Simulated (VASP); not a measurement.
# Sn2Ir in VASP: further runs

Runs on Sn2Ir. Level: r2SCAN. Tasks: single point, molecular dynamics.

Everything below comes from runs of VASP 6.6.1. Logs are shortened: lines on timing, memory, paths and dates and some standing lists are left out, and cuts for length are marked.

## (1) The cell of the first run

The typed cell holds 3 atoms: a = 4.482 Å, b = 4.482 Å, c = 4.482 Å, α = 60.00°, β = 60.00°, γ = 60.00°.

## (2) Single point, r2SCAN

The input, POSCAR:

```
Sn2Ir
1.0
    0.0000000000      3.1690000000      3.1690000000
    3.1690000000      0.0000000000      3.1690000000
    3.1690000000      3.1690000000      0.0000000000
Sn Ir
2 1
Direct
    0.2571317450      0.2528789839      0.2418985484
    0.7492496056      0.7461278006      0.7580261912
   -0.0039409908      0.0006134427      0.0000463869
```

The input, INCAR.step1:

```
ALGO = Normal
EDIFF = 1E-4
ENCUT = 520
GGA = PE
ISMEAR = -1
LASPH = True
LCHARG = False
LREAL = False
LWAVE = True
NBANDS = 26
NELM = 100
PREC = Accurate
SIGMA = 0.08
```

The input, INCAR.step2:

```
ALGO = Normal
EDIFF = 1E-6
ENCUT = 520
ISIF = 2
ISMEAR = -1
ISTART = 1
LASPH = True
LCHARG = True
LELF = True
LMIXTAU = True
LREAL = False
LVHAR = True
LWAVE = False
METAGGA = R2SCAN
NBANDS = 26
NELM = 100
PREC = Accurate
SIGMA = 0.08
```

The input, KPOINTS:

```
k-points
0
Gamma
  5 5 5
```

Potentials or basis: VASP PAW PBE potentials, release 64 (Sn_d, Ir).

On the command line:

```
cat potpaw_PBE.64/Sn_d/POTCAR potpaw_PBE.64/Ir/POTCAR > POTCAR
cp INCAR.step1 INCAR
mpirun -np 1 vasp_std > vasp.out
cp INCAR.step2 INCAR
mpirun -np 1 vasp_std > vasp.out
```

OUTCAR:

```text
EDIFF = 1E-6
   ENCUT = 520
   ISIF = 2
   ISMEAR = -1
   ISTART = 1
   LASPH = True
   LREAL = False
   METAGGA = R2SCAN
   NELM = 100
   PREC = Accurate

 ion  position               nearest neighbor table
   1  0.257  0.253  0.242-   3 2.70   3 2.74   3 2.76   3 2.77   2 3.12   2 3.14   2 3.14   2 3.20
                             2 3.20   2 3.22
   2  0.749  0.746  0.758-   3 2.72   3 2.73   3 2.76   3 2.77   1 3.12   1 3.14   1 3.14   1 3.20
                             1 3.20   1 3.22
   3  0.996  0.001  0.000-   1 2.70   2 2.72   2 2.73   1 2.74   2 2.76   1 2.76   2 2.77   1 2.77

  LATTYP: Found a face centered cubic cell.
 ALAT       =     6.3380000000

  Lattice vectors:

 A1 = (   0.0000000000,   3.1690000000,   3.1690000000)
 A2 = (   3.1690000000,   0.0000000000,   3.1690000000)
 A3 = (   3.1690000000,   3.1690000000,   0.0000000000)

Analysis of symmetry for initial positions (statically):
=====================================================================
 Subroutine PRICEL returns:
 Original cell was already a primitive cell.

 Routine SETGRP: Setting up the symmetry group for a
 face centered cubic supercell.

 Subroutine GETGRP returns: Found  1 space group operations
 (whereof  1 operations were pure point group operations)
 out of a pool of 48 trial point group operations.

The static configuration has the point symmetry C_1 .

Analysis of symmetry for dynamics (positions and initial velocities):
=====================================================================
 Subroutine PRICEL returns:
 Original cell was already a primitive cell.

 Routine SETGRP: Setting up the symmetry group for a
 face centered cubic supercell.

 Subroutine GETGRP returns: Found  1 space group operations
 (whereof  1 operations were pure point group operations)
 out of a pool of 48 trial point group operations.

The dynamic configuration has the point symmetry C_1 .

 Subroutine INISYM returns: Found  1 space group operations
 (whereof  1 operations are pure point group operations),
 and found     1 'primitive' translations

----------------------------------------------------------------------------------------

                                     Primitive cell

  volume of cell :      63.6498

  direct lattice vectors                    reciprocal lattice vectors
     0.000000000  3.169000000  3.169000000    -0.157778479  0.157778479  0.157778479
     3.169000000  0.000000000  3.169000000     0.157778479 -0.157778479  0.157778479
     3.169000000  3.169000000  0.000000000     0.157778479  0.157778479 -0.157778479

  length of vectors
     4.481642779  4.481642779  4.481642779     0.273280342  0.273280342  0.273280342

  position of ions in fractional coordinates (direct lattice)
     0.257131745  0.252878984  0.241898548
     0.749249606  0.746127801  0.758026191
     0.996059009  0.000613443  0.000046387

  ion indices of the primitive-cell ions
   primitive index   ion index
                 1           1
                 2           2
                 3           3

----------------------------------------------------------------------------------------

 KPOINTS: k-points

Automatic generation of k-mesh.
 Grid dimensions read from file:
 generate k-points for:    5    5    5

 Generating k-lattice:

  Cartesian coordinates                     Fractional coordinates (reciprocal lattice)
    -0.031555696  0.031555696  0.031555696     0.200000000  0.000000000  0.000000000
     0.031555696 -0.031555696  0.031555696     0.000000000  0.200000000  0.000000000
     0.031555696  0.031555696 -0.031555696     0.000000000  0.000000000  0.200000000

  Length of vectors
     0.054656068  0.054656068  0.054656068

  Shift w.r.t. Gamma in fractional coordinates (k-lattice)
     0.000000000  0.000000000  0.000000000

 Subroutine IBZKPT returns following result:
 ===========================================

 Found     63 irreducible k-points:

 Following reciprocal coordinates:
            Coordinates               Weight
  0.000000  0.000000  0.000000      1.000000
  0.200000  0.000000  0.000000      2.000000
  0.000000  0.200000  0.000000      2.000000
  0.000000  0.000000  0.200000      2.000000
  0.200000  0.200000  0.200000      2.000000
  0.400000  0.000000  0.000000      2.000000
[... 16 lines left out ...]
  0.200000  0.400000  0.400000      2.000000
  0.400000  0.000000  0.200000      2.000000
 [... further k-points ...]
   k-points           NKPTS =     63   k-points in BZ     NKDIM =     63   number of bands    NBANDS=     26
   number of dos      NEDOS =    301   number of ions     NIONS =      3
   total plane-waves  NPLWV =  46656
   dimension x,y,z NGX =    36 NGY =   36 NGZ =   36
   dimension x,y,z NGXF=    72 NGYF=   72 NGZF=   72
   ions per type =               2   1
   NGX,Y,Z   is equivalent  to a cutoff of  13.35, 13.35, 13.35 a.u.
   NGXF,Y,Z  is equivalent  to a cutoff of  26.71, 26.71, 26.71 a.u.
 SYSTEM =  unknown system
[... 32 lines left out ...]
  Thomas-Fermi vector in A             =   2.492444
   LORBIT       =      0    0 simple, 1 ext, 2 COOP (PROOUT), +10 PAW based schemes
   METAGGA = R2SCAN    functional components
   LHFCALC =     F    Hartree Fock is set to
   AEXX    =    0.0000 exact exchange contribution
   IVDW    =     0    specifies the selected vdW correction
   LEPSILON=     F    determine dielectric tensor
   LRPA    =     F    only Hartree local field effects (RPA)
 non-spin polarized calculation
  energy-cutoff  :      520.00
  volume of cell :       63.65
 maximum number of plane-waves:      1736
 NGX is ok and might be reduce to    36
   NGX = 17   NGY = 17   NGZ = 17

 number of electron      37.0000002 magnetization

 Free energy of the ion-electron system (eV)
  ---------------------------------------------------
  ext. energy  EPLUGINS =         0.00000000
  ---------------------------------------------------
  free energy    TOTEN  =      -102.76407005 eV

  energy without entropy =     -102.74342832  energy(sigma->0) =     -102.75374919

 E-fermi :   8.8643     XC(G=0): -12.3605

 val. band max:        8.7015601402   @ k =   0.0000   0.4000   0.2000
 cond. band min:       8.8708107456   @ k =   0.0000   0.2000   0.2000
 fundamental gap:      0.1692506054
 Fermi energy:         8.8643377082

 k-point     1 :       0.0000    0.0000    0.0000
  band No.  band energies     occupation
      1     -13.3409      2.00000
      2     -13.3399      2.00000
      3     -13.2179      2.00000
      4     -13.2163      2.00000
      5     -13.2159      2.00000
      6     -13.0450      2.00000
[... 18 lines left out ...]
     25      13.9167      0.00000
     26      13.9891      0.00000

 k-point     2 :       0.2000    0.0000    0.0000
  band No.  band energies     occupation
      1     -13.2998      2.00000
      2     -13.2986      2.00000
      3     -13.2103      2.00000
      4     -13.2010      2.00000
      5     -13.1991      2.00000
      6     -13.0602      2.00000
[... 18 lines left out ...]
     25      15.2765      0.00000
     26      15.3618      0.00000

 k-point     3 :       0.0000    0.2000    0.0000
  band No.  band energies     occupation
      1     -13.2998      2.00000
      2     -13.2986      2.00000
      3     -13.2100      2.00000
      4     -13.2010      2.00000
      5     -13.1993      2.00000
      6     -13.0602      2.00000
[... 18 lines left out ...]
     25      15.2776      0.00000
     26      15.3669      0.00000

 k-point     4 :       0.0000    0.0000    0.2000
  band No.  band energies     occupation
      1     -13.3000      2.00000
      2     -13.2989      2.00000
      3     -13.2100      2.00000
      4     -13.1990      2.00000
      5     -13.1985      2.00000
      6     -13.0578      2.00000
[... 18 lines left out ...]
     25      15.3437      0.00000
     26      15.3735      0.00000
[... 496 lines left out ...]
      1     -13.2878      2.00000
      2     -13.2225      2.00000
      3     -13.1571      2.00000
      4     -13.1513      2.00000
      5     -13.1467      2.00000
      6     -13.1092      2.00000
[... 18 lines left out ...]
     25      18.7133      0.00000
     26      18.8542      0.00000

 k-point    23 :       0.2000    0.4000    0.4000
  band No.  band energies     occupation
      1     -13.2878      2.00000
      2     -13.2220      2.00000
      3     -13.1569      2.00000
      4     -13.1517      2.00000
      5     -13.1445      2.00000
      6     -13.1085      2.00000
[... 18 lines left out ...]
     25      18.7348      0.00000
     26      18.8411      0.00000

 k-point    24 :       0.4000    0.0000    0.2000
  band No.  band energies     occupation
      1     -13.2876      2.00000
      2     -13.2237      2.00000
      3     -13.1566      2.00000
      4     -13.1511      2.00000
      5     -13.1442      2.00000
      6     -13.1169      2.00000
[... 18 lines left out ...]
     25      18.6335      0.00000
     26      18.8651      0.00000

 [... further k-points ...]

------------------------ aborting loop because EDIFF is reached ----------------------------------------

  FORCE on cell =-STRESS in cart. coord.  units (eV):
  Direction    XX          YY          ZZ          XY          YZ          ZX
  --------------------------------------------------------------------------------------
  -------------------------------------------------------------------------------------
  Total        0.8897591      0.8802819      0.9080906     -0.3270626      0.2250543      0.1741998
  in kB       22.3968164     22.1582582     22.8582548     -8.2327469      5.6650174      4.3849184
  external PRESSURE =      22.4711098 kB  Pullay stress =       0.0000000 kB

 VOLUME and BASIS-vectors are now :
 -----------------------------------------------------------------------------
  energy-cutoff  :      520.00
  volume of cell :       63.65
      direct lattice vectors                 reciprocal lattice vectors
     0.000000000  3.169000000  3.169000000    -0.157778479  0.157778479  0.157778479
     3.169000000  0.000000000  3.169000000     0.157778479 -0.157778479  0.157778479
     3.169000000  3.169000000  0.000000000     0.157778479  0.157778479 -0.157778479

 POSITION                                       TOTAL-FORCE (eV/Angst)
 -----------------------------------------------------------------------------------
      1.56795      1.58143      1.61622         0.212251      0.051082     -0.384582
      4.76666      4.77656      4.73885        -0.168812     -0.262873      0.205143
      0.00209      3.15666      3.15846        -0.043438      0.211791      0.179439
 -----------------------------------------------------------------------------------
    total drift:                               -0.000235     -0.000070     -0.000101

  FREE ENERGIE OF THE ION-ELECTRON SYSTEM (eV)
  ---------------------------------------------------
  free  energy   TOTEN  =      -102.7640700482 eV

  energy  without entropy=     -102.7434283236  energy(sigma->0) =     -102.75374919
```

Wall time 4 min (1 thread of Intel Xeon Platinum 8488C (Sapphire Rapids), shared host); peak memory 0.28 GiB.

What came out:

- Free energy: -102.7641 eV
- Pressure: 2.2 GPa
- Largest force: 0.442 eV/Å
- Band gap on the k mesh: zero (an odd number of electrons rules out a gap without spin polarisation)

Forces on the atoms (eV/Å):
```
Sn   0.212  0.051 -0.385
Sn  -0.169 -0.263  0.205
Ir  -0.043  0.212  0.179
```

Stress tensor (GPa, compression positive):
```
 2.24 -0.82  0.44
-0.82  2.22  0.57
 0.44  0.57  2.29
```

Caveat: the PAW data sets were made with another functional, which shifts forces and pressure a little; spin-orbit coupling is left out, which moves the levels of the heavy elements.

## (3) Single point, r2SCAN

The input, POSCAR:

```
Sn2Ir
1.0
    0.0000000000      3.1690000000      3.1690000000
    3.1690000000      0.0000000000      3.1690000000
    3.1690000000      3.1690000000      0.0000000000
Sn Ir
2 1
Direct
    0.2627401388      0.2551443673      0.2355930893
    0.7488059325      0.7430839382      0.7642890502
   -0.0071307984      0.0010941938      0.0000727359
```

The input, INCAR.step1:

```
PREC     = Accurate       # precision mode
ENCUT    = 520            # plane-wave cutoff, eV
ISMEAR   = -1             # smearing method
SIGMA    = 0.08           # smearing width, eV
LREAL    = F              # projectors in reciprocal space
LASPH    = T              # aspherical terms in the spheres
NELM     = 60             # most SCF steps
NBANDS   = 26             # bands
GGA      = PE             # functional
ALGO     = Normal         # electronic algorithm
EDIFF    = 1E-4           # SCF threshold, eV
LWAVE    = T              # write WAVECAR
LCHARG   = F              # write CHGCAR
```

The input, INCAR.step2:

```
PREC     = Accurate       # precision mode
ENCUT    = 520            # plane-wave cutoff, eV
EDIFF    = 1E-6           # SCF threshold, eV
ISMEAR   = -1             # smearing method
SIGMA    = 0.08           # smearing width, eV
LREAL    = F              # projectors in reciprocal space
LASPH    = T              # aspherical terms in the spheres
NELM     = 60             # most SCF steps
ALGO     = Normal         # electronic algorithm
ISIF     = 2              # what is computed and relaxed
LWAVE    = F              # write WAVECAR
LCHARG   = T              # write CHGCAR
METAGGA  = R2SCAN         # meta-GGA
LMIXTAU  = T            
LELF     = T              # ELF
LVHAR    = T            
NBANDS   = 26             # bands
ISTART   = 1
```

The input, KPOINTS:

```
regular mesh
0
Gamma
  5 5 5
```

Potentials or basis: VASP PAW PBE potentials, release 64 (Sn_d, Ir).

On the command line:

```
cat potpaw_PBE.64/Sn_d/POTCAR potpaw_PBE.64/Ir/POTCAR > POTCAR
cp INCAR.step1 INCAR
mpirun -np 1 vasp_std > vasp.out
cp INCAR.step2 INCAR
mpirun -np 1 vasp_std > vasp.out
```

Wall time 4.1 min (1 thread of Intel Xeon Platinum 8488C (Sapphire Rapids), shared host); peak memory 0.28 GiB.

Results (log left out):

```
Free energy            : -102.7299 eV
Pressure               : 2.5 GPa
Largest force          : 0.757 eV/Å
Band gap on the k mesh : zero (an odd number of electrons rules out a gap without spin polarisation)
```

Forces on the atoms (eV/Å):
```
Sn   0.365  0.043 -0.662
Sn  -0.273 -0.449  0.320
Ir  -0.092  0.406  0.342
```

Stress tensor (GPa, compression positive):
```
 2.48 -1.49  0.76
-1.49  2.41  1.09
 0.76  1.09  2.64
```

Levels at points of the mesh, in eV from the Fermi level:
| k point | band 17 | band 18 | band 19 | band 20 | band 21 | band 22 |
| --- | --- | --- | --- | --- | --- | --- |
| (0.00, 0.00, 0.00) | -1.85 | 3.62 | 3.74 | 4.15 | 4.18 | 4.22 |

Caveat: the PAW data sets were made with another functional, which shifts forces and pressure a little; spin-orbit coupling is left out, which moves the levels of the heavy elements.

## (4) Single point, r2SCAN

The input, POSCAR:

```
Sn2Ir
1.0
    0.0000000000      3.1690000000      3.1690000000
    3.1690000000      0.0000000000      3.1690000000
    3.1690000000      3.1690000000      0.0000000000
Sn Ir
2 1
Direct
    0.2656050805      0.2564485642      0.2322967813
    0.7487811612      0.7414334175      0.7676208583
   -0.0088846639      0.0013078258      0.0000509624
```

The input, INCAR.step1:

```
  PREC = Accurate
  ENCUT = 520
  ISMEAR = -1
  SIGMA = 0.08
  LREAL = F
  LASPH = T
  NELM = 60
  NBANDS = 26
  GGA = PE
  ALGO = Normal
  EDIFF = 1E-4
  LWAVE = T
  LCHARG = F
```

The input, INCAR.step2:

```
  PREC = Accurate
  ENCUT = 520
  EDIFF = 1E-6
  ISMEAR = -1
  SIGMA = 0.08
  LREAL = F
  LASPH = T
  NELM = 60
  ALGO = Normal
  ISIF = 2
  LWAVE = F
  LCHARG = T
  METAGGA = R2SCAN
  LMIXTAU = T
  LELF = T
  LVHAR = T
  NBANDS = 26
  ISTART = 1
```

The input, KPOINTS:

```
Automatic mesh
0
Gamma
  5 5 5
```

On the command line:

```
cat potpaw_PBE.64/Sn_d/POTCAR potpaw_PBE.64/Ir/POTCAR > POTCAR
cp INCAR.step1 INCAR
mpirun -np 1 vasp_std > vasp.out
cp INCAR.step2 INCAR
mpirun -np 1 vasp_std > vasp.out
```

It took 3.8 min on 1 thread of Intel Xeon Platinum 8488C (Sapphire Rapids), shared host; peak memory 0.28 GiB.

Results (log left out):

| Quantity | Value |
| --- | --- |
| Free energy | -102.7045 eV |
| Pressure | 2.7 GPa |
| Largest force | 0.911 eV/Å |
| Band gap on the k mesh | zero (an odd number of electrons rules out a gap without spin polarisation) |

Forces on the atoms (eV/Å):
```
Sn   0.437  0.024 -0.799
Sn  -0.317 -0.547  0.359
Ir  -0.120  0.523  0.440
```

Stress tensor (GPa, compression positive):
```
 2.68 -1.85  0.94
-1.85  2.56  1.39
 0.94  1.39  2.90
```

Levels at points of the mesh, in eV from the Fermi level:
| k point | band 17 | band 18 | band 19 | band 20 | band 21 | band 22 |
| --- | --- | --- | --- | --- | --- | --- |
| (0.00, 0.00, 0.00) | -1.84 | 3.57 | 3.72 | 4.16 | 4.17 | 4.22 |

Caveat: the PAW data sets were made with another functional, which shifts forces and pressure a little; spin-orbit coupling is left out, which moves the levels of the heavy elements.

## (5) Molecular dynamics, r2SCAN

The input, POSCAR:

```
Sn2Ir
1.0
    0.0000000000      3.1690000000      3.1690000000
    3.1690000000      0.0000000000      3.1690000000
    3.1690000000      3.1690000000      0.0000000000
Sn Ir
2 1
Direct
    0.2500000000      0.2500000000      0.2500000000
    0.7500000000      0.7500000000      0.7500000000
    0.0000000000      0.0000000000      0.0000000000
```

The input, INCAR.step1:

```
SYSTEM = Sn2Ir
  PREC = Accurate
  ENCUT = 520
  ISMEAR = -1
  SIGMA = 0.08
  LREAL = .False.
  LASPH = .True.
  NELM = 80
  NBANDS = 26
  ISYM = 0
  GGA = PE
  ALGO = Normal
  EDIFF = 1E-4
  LWAVE = .True.
  LCHARG = .False.
```

The input, INCAR.step2:

```
SYSTEM = Sn2Ir
  PREC = Accurate
  ENCUT = 520
  EDIFF = 1E-5
  ISMEAR = -1
  SIGMA = 0.08
  LREAL = .False.
  LASPH = .True.
  NELM = 80
  ALGO = Normal
  ISIF = 2
  LWAVE = .False.
  LCHARG = .False.
  METAGGA = R2SCAN
  LMIXTAU = .True.
  NBANDS = 26
  IBRION = 0
  NSW = 15
  POTIM = 3.0
  TEBEG = 300.0
  TEEND = 300.0
  ISYM = 0
  NELMIN = 4
  RANDOM_SEED = 382445 0 0
  MDALGO = 1
  ANDERSEN_PROB = 0.0
  ISTART = 1
```

The input, KPOINTS:

```
regular mesh
0
Gamma
  5 5 5
  0 0 0
```

On the command line:

```
cat potpaw_PBE.64/Sn_d/POTCAR potpaw_PBE.64/Ir/POTCAR > POTCAR
cp INCAR.step1 INCAR
mpirun -np 1 vasp_std > vasp.out
cp INCAR.step2 INCAR
mpirun -np 1 vasp_std > vasp.out
```

Wall time 88 min (1 thread of Oxide Virtual Turin-like, shared host); peak memory 0.36 GiB.

The path:
| step | potential energy change (eV) | largest force (eV/Å) | pressure (GPa) | volume (Å³) | temperature (K) |
| --- | --- | --- | --- | --- | --- |
| 1 | 0.0000 | 0.0000 | 2.13 | 63.65 | 300 |
| 2 | 0.0007 | 0.1019 | 2.13 | 63.65 | 297 |
| 3 | 0.0029 | 0.1912 | 2.14 | 63.65 | 289 |
| 4 | 0.0064 | 0.2897 | 2.17 | 63.65 | 275 |
| 5 | 0.0111 | 0.3753 | 2.18 | 63.65 | 257 |
| 6 | 0.0168 | 0.4512 | 2.23 | 63.65 | 235 |
| 7 | 0.0232 | 0.5266 | 2.29 | 63.65 | 210 |
| 8 | 0.0301 | 0.5962 | 2.35 | 63.65 | 183 |
| 9 | 0.0373 | 0.6558 | 2.39 | 63.65 | 156 |
| 10 | 0.0444 | 0.7085 | 2.44 | 63.65 | 128 |
| 11 | 0.0512 | 0.7545 | 2.49 | 63.65 | 102 |
| 12 | 0.0576 | 0.7945 | 2.54 | 63.65 | 77 |
| 13 | 0.0634 | 0.8285 | 2.57 | 63.65 | 55 |
| 14 | 0.0683 | 0.8562 | 2.62 | 63.65 | 36 |
| 15 | 0.0722 | 0.8777 | 2.64 | 63.65 | 21 |

Caveat: the PAW data sets were made with another functional, which shifts forces and pressure a little; spin-orbit coupling is left out, which moves the levels of the heavy elements.

## (6) The runs side by side

```csv
task,cell,gap on the mesh (eV),pressure (GPa),largest force (eV/Å)
single point,"as given, atomic positions A",none,2.2,0.44
single point,"as given, atomic positions B",none,2.5,0.76
single point,"as given, atomic positions C",none,2.7,0.91
molecular dynamics,"as given, atomic positions D",-,-,-
```

Alike in all rows: level r2SCAN; potentials or basis VASP PAW PBE potentials, release 64 (Sn_d, Ir); no spin polarisation; k mesh 5 × 5 × 5; cutoff (eV) 520; smearing fermi-dirac 0.08 eV.

Caveats: the PAW data sets were made with another functional, which shifts forces and pressure a little; spin-orbit coupling is left out, which moves the levels of the heavy elements.

Absolute energies hang on the potentials; compare differences alone.

The gap in the log of VASP goes by the Fermi energy; the results here count the filled bands.